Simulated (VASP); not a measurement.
# CrCdF6 (R-3) in VASP: a series of runs

Runs on CrCdF6. Level: r2SCAN. Tasks: single point.

Program: VASP 6.6.1. These are calculated values, not measurements. Logs are shortened: lines on timing, memory, paths and dates and some standing lists are left out, and cuts for length are marked.

### 1 The cell of the first run

The structure is trigonal, space group R-3 (No. 148). Conventional cell: a = 5.106 Å, b = 5.106 Å, c = 13.981 Å, α = 90.00°, β = 90.00°, γ = 120.00°. Within 2.9 Å of Cd (site symmetry -3) lie 6 F at 2.22 Å. Cr (site symmetry -3) has 6 F at 1.84 Å within 2.4 Å. F (site symmetry 1) has 1 Cr at 1.84 Å and 1 Cd at 2.22 Å within 2.4 Å.

### 2 Single point, r2SCAN, collinear spin, ferromagnetic start

The input, POSCAR:

```
CrCdF6
1.0
    2.5527559500      1.4738341500      4.6601900900
   -2.5527559500      1.4738341500      4.6601900900
    0.0000000000     -2.9476682900      4.6601900900
Cd Cr F
1 1 6
Direct
    0.5000000000      0.5000000000      0.5000000000
    0.0000000000      0.0000000000      0.0000000000
    0.2200000000      0.6300000000      0.9250000000
    0.9250000000      0.2200000000      0.6300000000
    0.6300000000      0.9250000000      0.2200000000
    0.7800000000      0.3700000000      0.0750000000
    0.0750000000      0.7800000000      0.3700000000
    0.3700000000      0.0750000000      0.7800000000
```

The input, INCAR.step1:

```
SYSTEM = CrCdF6
PREC = Accurate ; ENCUT = 520
ISMEAR = -5 ; SIGMA = 0.1
LREAL = .FALSE. ; LASPH = .TRUE.
NELM = 150 ; ISPIN = 2
MAGMOM = 0 -0.67 0 0 0 0 0 0 ; LMAXMIX = 4
GGA = PE ; ALGO = Normal
EDIFF = 1E-4 ; LWAVE = .TRUE.
LCHARG = .FALSE.
```

The input, INCAR.step2:

```
SYSTEM = CrCdF6
PREC = Accurate ; ENCUT = 520
EDIFF = 1E-6 ; ISMEAR = -1
SIGMA = 0.1 ; LREAL = .FALSE.
LASPH = .TRUE. ; NELM = 150
ALGO = Normal ; ISIF = 2
LWAVE = .FALSE. ; LCHARG = .FALSE.
ISPIN = 2 ; MAGMOM = 0 -0.67 0 0 0 0 0 0
LORBIT = 11 ; LMAXMIX = 4
METAGGA = R2SCAN ; LMIXTAU = .TRUE.
ISTART = 1
```

The input, KPOINTS:

```
Automatic mesh
0
G
  4 4 4
  0 0 0
```

Potentials or basis: VASP PAW PBE potentials, release 64 (Cd, Cr_pv, F).

Command:

```sh
cat potpaw_PBE.64/Cd/POTCAR potpaw_PBE.64/Cr_pv/POTCAR potpaw_PBE.64/F/POTCAR > POTCAR
cp INCAR.step1 INCAR
mpirun -np 1 vasp_std > vasp.out
cp INCAR.step2 INCAR
mpirun -np 1 vasp_std > vasp.out
```

OUTCAR:

```text
SYSTEM = CrCdF6
   PREC = Accurate
   ENCUT = 520
   EDIFF = 1E-6
   ISMEAR = -1
   LREAL = .FALSE.
   LASPH = .TRUE.
   NELM = 150
   ISIF = 2
   ISPIN = 2
   LORBIT = 11
   METAGGA = R2SCAN
   ISTART = 1

 ion  position               nearest neighbor table
   1  0.500  0.500  0.500-   5 2.22   8 2.22   6 2.22   3 2.22   7 2.22   4 2.22
   2  0.000  0.000  0.000-   4 1.84   7 1.84   5 1.84   8 1.84   3 1.84   6 1.84
   3  0.220  0.630  0.925-   2 1.84   1 2.22
   4  0.925  0.220  0.630-   2 1.84   1 2.22
   5  0.630  0.925  0.220-   2 1.84   1 2.22
   6  0.780  0.370  0.075-   2 1.84   1 2.22
   7  0.075  0.780  0.370-   2 1.84   1 2.22
   8  0.370  0.075  0.780-   2 1.84   1 2.22

  LATTYP: Found a trigonal (rhomboedric) cell.
 ALAT       =     5.5141746179
 COS(alpha) =     0.5713650691

  Lattice vectors:

 A1 = (   2.5527559500,   1.4738341500,   4.6601900900)
 A2 = (  -2.5527559500,   1.4738341500,   4.6601900900)
 A3 = (   0.0000000000,  -2.9476682900,   4.6601900900)

Analysis of symmetry for initial positions (statically):
=====================================================================
 Subroutine PRICEL returns:
 Original cell was already a primitive cell.

 Routine SETGRP: Setting up the symmetry group for a
 trigonal (rhombohedral) supercell.

 Subroutine GETGRP returns: Found  6 space group operations
 (whereof  6 operations were pure point group operations)
 out of a pool of 12 trial point group operations.

The static configuration has the point symmetry S_6 .

Analysis of symmetry for dynamics (positions and initial velocities):
=====================================================================
 Subroutine PRICEL returns:
 Original cell was already a primitive cell.

 Routine SETGRP: Setting up the symmetry group for a
 trigonal (rhombohedral) supercell.

 Subroutine GETGRP returns: Found  6 space group operations
 (whereof  6 operations were pure point group operations)
 out of a pool of 12 trial point group operations.

The dynamic configuration has the point symmetry S_6 .

Analysis of structural, dynamic, and magnetic symmetry:
=====================================================================
 Subroutine PRICEL returns:
 Original cell was already a primitive cell.

 Routine SETGRP: Setting up the symmetry group for a
 trigonal (rhombohedral) supercell.

[... 142 lines left out ...]

 number of electron      65.9999989 magnetization      -1.9999999

 Free energy of the ion-electron system (eV)
  ---------------------------------------------------
  ext. energy  EPLUGINS =         0.00000000
  ---------------------------------------------------
  free energy    TOTEN  =       -74.72174143 eV

  energy without entropy =      -74.68934024  energy(sigma->0) =      -74.70554083

 E-fermi :  -0.8517     XC(G=0): -10.1708

 val. band max:       -1.1496734512   @ k =   0.5000   0.5000  -0.0000
 cond. band min:      -0.5934963156   @ k =   0.0000   0.0000   0.0000
 fundamental gap:      0.5561771356
 Fermi energy:        -0.8517140387

 spin component 1

 k-point     1 :       0.0000    0.0000    0.0000
  band No.  band energies     occupation
      1     -45.5235      1.00000
      2     -44.5585      1.00000
      3     -44.5585      1.00000
      4     -24.8433      1.00000
      5     -24.2363      1.00000
      6     -24.2363      1.00000
[... 577 lines left out ...]
     38       3.7283      0.00000
     39       5.1748      0.00000
 Fermi energy:        -0.8517140387

 spin component 2

 k-point     1 :       0.0000    0.0000    0.0000
  band No.  band energies     occupation
      1     -47.6116      1.00000
      2     -47.4354      1.00000
      3     -47.4354      1.00000
      4     -24.8569      1.00000
      5     -24.2467      1.00000
      6     -24.2467      1.00000
[... 577 lines left out ...]
     38       2.4015      0.00000
     39       5.1558      0.00000

------------------------ aborting loop because EDIFF is reached ----------------------------------------

  FORCE on cell =-STRESS in cart. coord.  units (eV):
  Direction    XX          YY          ZZ          XY          YZ          ZX
  --------------------------------------------------------------------------------------
  -------------------------------------------------------------------------------------
  Total        0.0656021      0.0656021      0.8182931      0.0000161      0.0000000      0.0000000
  in kB        0.9991155      0.9991152     12.4625431      0.0002458      0.0000000      0.0000000
  external PRESSURE =       4.8202579 kB  Pullay stress =       0.0000000 kB

 VOLUME and BASIS-vectors are now :
 -----------------------------------------------------------------------------
  energy-cutoff  :      520.00
  volume of cell :      105.20
      direct lattice vectors                 reciprocal lattice vectors
     2.552755950  1.473834150  4.660190090     0.195866746  0.113083733  0.071527840
    -2.552755950  1.473834150  4.660190090    -0.195866746  0.113083733  0.071527840
     0.000000000 -2.947668290  4.660190090     0.000000000 -0.226167465  0.071527841

 POSITION                                       TOTAL-FORCE (eV/Angst)
 -----------------------------------------------------------------------------------
      0.00000      0.00000      6.99029        -0.000000      0.000000     -0.000000
      0.00000      0.00000      0.00000        -0.000000      0.000000     -0.000000
     -1.04663     -1.47383      8.27184        -0.212249     -0.100502      0.052538
      1.79969     -0.16949      8.27184         0.193162     -0.133562      0.052538
     -0.75306      1.64333      8.27184         0.019087      0.234065      0.052538
      1.04663      1.47383      5.70873         0.212249      0.100502     -0.052538
     -1.79969      0.16949      5.70873        -0.193162      0.133562     -0.052538
      0.75306     -1.64333      5.70873        -0.019087     -0.234065     -0.052538
 -----------------------------------------------------------------------------------
    total drift:                               -0.000000     -0.000000      0.000000

  FREE ENERGIE OF THE ION-ELECTRON SYSTEM (eV)
  ---------------------------------------------------
  free  energy   TOTEN  =       -74.7217414304 eV

  energy  without entropy=      -74.6893402366  energy(sigma->0) =      -74.70554083

 total charge

# of ion       s       p       d       tot
------------------------------------------
    1        0.211   0.195   9.710  10.116
    2        0.682   6.456   3.855  10.993
    3        1.745   4.370   0.000   6.116
    4        1.745   4.370   0.000   6.116
    5        1.745   4.370   0.000   6.116
    6        1.745   4.370   0.000   6.116
    7        1.745   4.370   0.000   6.116
    8        1.745   4.370   0.000   6.116
--------------------------------------------------
tot         11.365  32.871  13.565  57.801

 magnetization (x)

# of ion       s       p       d       tot
------------------------------------------
    1       -0.004  -0.002   0.001  -0.004
    2       -0.175  -0.017  -1.897  -2.089
    3       -0.000  -0.002   0.000  -0.002
    4       -0.000  -0.002   0.000  -0.002
    5       -0.000  -0.002   0.000  -0.002
    6       -0.000  -0.002   0.000  -0.002
    7       -0.000  -0.002   0.000  -0.002
    8       -0.000  -0.002   0.000  -0.002
--------------------------------------------------
tot         -0.181  -0.029  -1.896  -2.105
```

OUTCAR.step1:

```text
SYSTEM = CrCdF6
   PREC = Accurate
   ENCUT = 520
   ISMEAR = -5
   LREAL = .FALSE.
   LASPH = .TRUE.
[... 1431 lines left out ...]
      1.04663      1.47383      5.70873         0.048050      0.188468      0.046383
     -1.79969      0.16949      5.70873        -0.187243     -0.052621      0.046383
      0.75306     -1.64333      5.70873         0.139193     -0.135846      0.046383
 -----------------------------------------------------------------------------------
    total drift:                               -0.000000     -0.000000      0.000000

  FREE ENERGIE OF THE ION-ELECTRON SYSTEM (eV)
  ---------------------------------------------------
  free  energy   TOTEN  =       -39.8697797491 eV

  energy  without entropy=      -39.8697797491  energy(sigma->0) =      -39.86977975
```

OSZICAR.step1:

```text
N       E                     dE             d eps       ncg     rms          rms(c)
DAV:   1     0.727795136077E+03    0.72780E+03   -0.37466E+04  2184   0.172E+03
DAV:   2     0.837918524565E+01   -0.71942E+03   -0.68507E+03  2518   0.482E+02
DAV:   3    -0.483063000689E+02   -0.56685E+02   -0.56329E+02  2408   0.151E+02
DAV:   4    -0.491937763409E+02   -0.88748E+00   -0.88463E+00  2519   0.200E+01
DAV:   5    -0.492118722111E+02   -0.18096E-01   -0.18096E-01  2639   0.270E+00    0.341E+01
DAV:   6    -0.453519799603E+02    0.38599E+01   -0.80084E+01  2560   0.763E+01    0.337E+01
DAV:   7    -0.408331576037E+02    0.45188E+01   -0.28518E+01  2232   0.882E+01    0.181E+01
DAV:   8    -0.402403537588E+02    0.59280E+00   -0.24446E+00  2247   0.122E+01    0.905E+00
DAV:   9    -0.398345059527E+02    0.40585E+00   -0.72937E-01  2895   0.907E+00    0.424E+00
DAV:  10    -0.398670268710E+02   -0.32521E-01   -0.23264E-01  2443   0.338E+00    0.149E+00
DAV:  11    -0.398679685296E+02   -0.94166E-03   -0.22700E-02  2373   0.965E-01    0.877E-01
DAV:  12    -0.398689766736E+02   -0.10081E-02   -0.41908E-03  2438   0.312E-01    0.586E-01
DAV:  13    -0.398698768312E+02   -0.90016E-03   -0.32579E-03  2288   0.250E-01    0.388E-01
DAV:  14    -0.398697670481E+02    0.10978E-03   -0.11458E-03  2328   0.217E-01    0.102E-01
DAV:  15    -0.398697797491E+02   -0.12701E-04   -0.13669E-04  1384   0.817E-02
   1 F= -.39869780E+02 E0= -.39869780E+02  d E =0.000000E+00  mag=    -1.9999
```

Run time: 10 min. Hardware: 1 thread of Intel Xeon Platinum 8488C (Sapphire Rapids), shared host; peak memory 0.4 GiB.

Results:

```yaml
Free_energy: -74.7217 eV
Pressure: 0.5 GPa
Largest_force: 0.241 eV/Å
Band_gap_on_the_k_mesh: 0.56 eV (least direct gap 0.59 eV)
Net_moment: -2.00 μB per cell
Site_moments: Cd -0.00; Cr -2.09; F -0.00 μB
Valence_electrons_inside_the_program's_atomic_spheres: Cd 10.12; Cr 10.99; F 6.12
```

Forces on the atoms (eV/Å):
```
Cd   0.000  0.000  0.000
Cr   0.000  0.000  0.000
F   -0.212 -0.101  0.053
F    0.193 -0.134  0.053
F    0.019  0.234  0.053
F    0.212  0.101 -0.053
F   -0.193  0.134 -0.053
F   -0.019 -0.234 -0.053
```

Caveat: the PAW data sets were made with another functional, which shifts forces and pressure a little; a cell with one magnetic atom can't hold antiferromagnetic order, which such compounds often take.

### 3 Single point, r2SCAN

POSCAR is that of step 2.

The input, INCAR.step1:

```
PREC = Accurate
ENCUT = 520
ISMEAR = -5
SIGMA = 0.1
LREAL = F
LASPH = T
NELM = 100
LMAXMIX = 4
NBANDS = 43
GGA = PE
ALGO = Normal
EDIFF = 1E-4
LWAVE = T
LCHARG = F
```

The input, INCAR.step2:

```
PREC = Accurate
ENCUT = 520
EDIFF = 1E-7
ISMEAR = -1
SIGMA = 0.1
LREAL = F
LASPH = T
NELM = 100
ALGO = Normal
ISIF = 2
LWAVE = F
LCHARG = F
LMAXMIX = 4
METAGGA = R2SCAN
LMIXTAU = T
LORBIT = 11
NBANDS = 43
ISTART = 1
```

The input, KPOINTS:

```
Automatic mesh
0
Gamma
  4 4 4
```

Potentials or basis: VASP PAW PBE potentials, release 64 (Cd, Cr_pv, F).

Command:

```sh
cat potpaw_PBE.64/Cd/POTCAR potpaw_PBE.64/Cr_pv/POTCAR potpaw_PBE.64/F/POTCAR > POTCAR
cp INCAR.step1 INCAR
mpirun -np 1 vasp_std > vasp.out
cp INCAR.step2 INCAR
mpirun -np 1 vasp_std > vasp.out
```

Run time: 4.6 min. Hardware: 1 thread of Intel Xeon Platinum 8488C (Sapphire Rapids), shared host; peak memory 0.32 GiB.

Results (log left out):

```
Free energy                                           : -73.2957 eV
Pressure                                              : -0.2 GPa
Largest force                                         : 0.319 eV/Å
Band gap on the k mesh                                : zero (bands 33 and 34 overlap by 0.02 eV)
Valence electrons inside the program's atomic spheres : Cd 10.11; Cr 10.94; F 6.11
```

Forces in eV/Å, atoms in the order of the input:
```
Cd   0.000  0.000  0.000
Cr   0.000  0.000  0.000
F   -0.281 -0.093  0.119
F    0.221 -0.196  0.119
F    0.059  0.290  0.119
F    0.281  0.093 -0.119
F   -0.221  0.196 -0.119
F   -0.059 -0.290 -0.119
```

Stress tensor (GPa, compression positive):
```
-0.61  0.00  0.00
 0.00 -0.61  0.00
 0.00  0.00  0.59
```

Levels at points of the mesh, in eV from the Fermi level:
```csv
k point,band 29,band 30,band 31,band 32,band 33,band 34,band 35,band 36
"(0.00, 0.00, 0.00)",-3.76,-3.76,-3.43,-3.43,0.01,0.15,0.15,1.06
"(0.50, 0.00, 0.00)",-3.70,-3.66,-3.41,-3.25,-0.04,0.05,0.14,1.07
"(0.50, 0.50, 0.00)",-3.86,-3.75,-3.30,-3.12,-0.06,0.09,0.20,1.08
"(0.50, 0.50, 0.50)",-3.66,-3.66,-3.35,-3.35,0.06,0.09,0.09,1.07
```

Caveat: the k points lie up to 0.37 Å⁻¹ apart; the PAW data sets were made with another functional, which shifts forces and pressure a little; the run has no spin polarisation; semilocal functionals often make such compounds metallic where correlation or magnetic order opens a gap, which also shifts bond lengths. With open d or f shells a metallic result of r2SCAN can be an artefact of self-interaction; +U or a hybrid may open a gap.
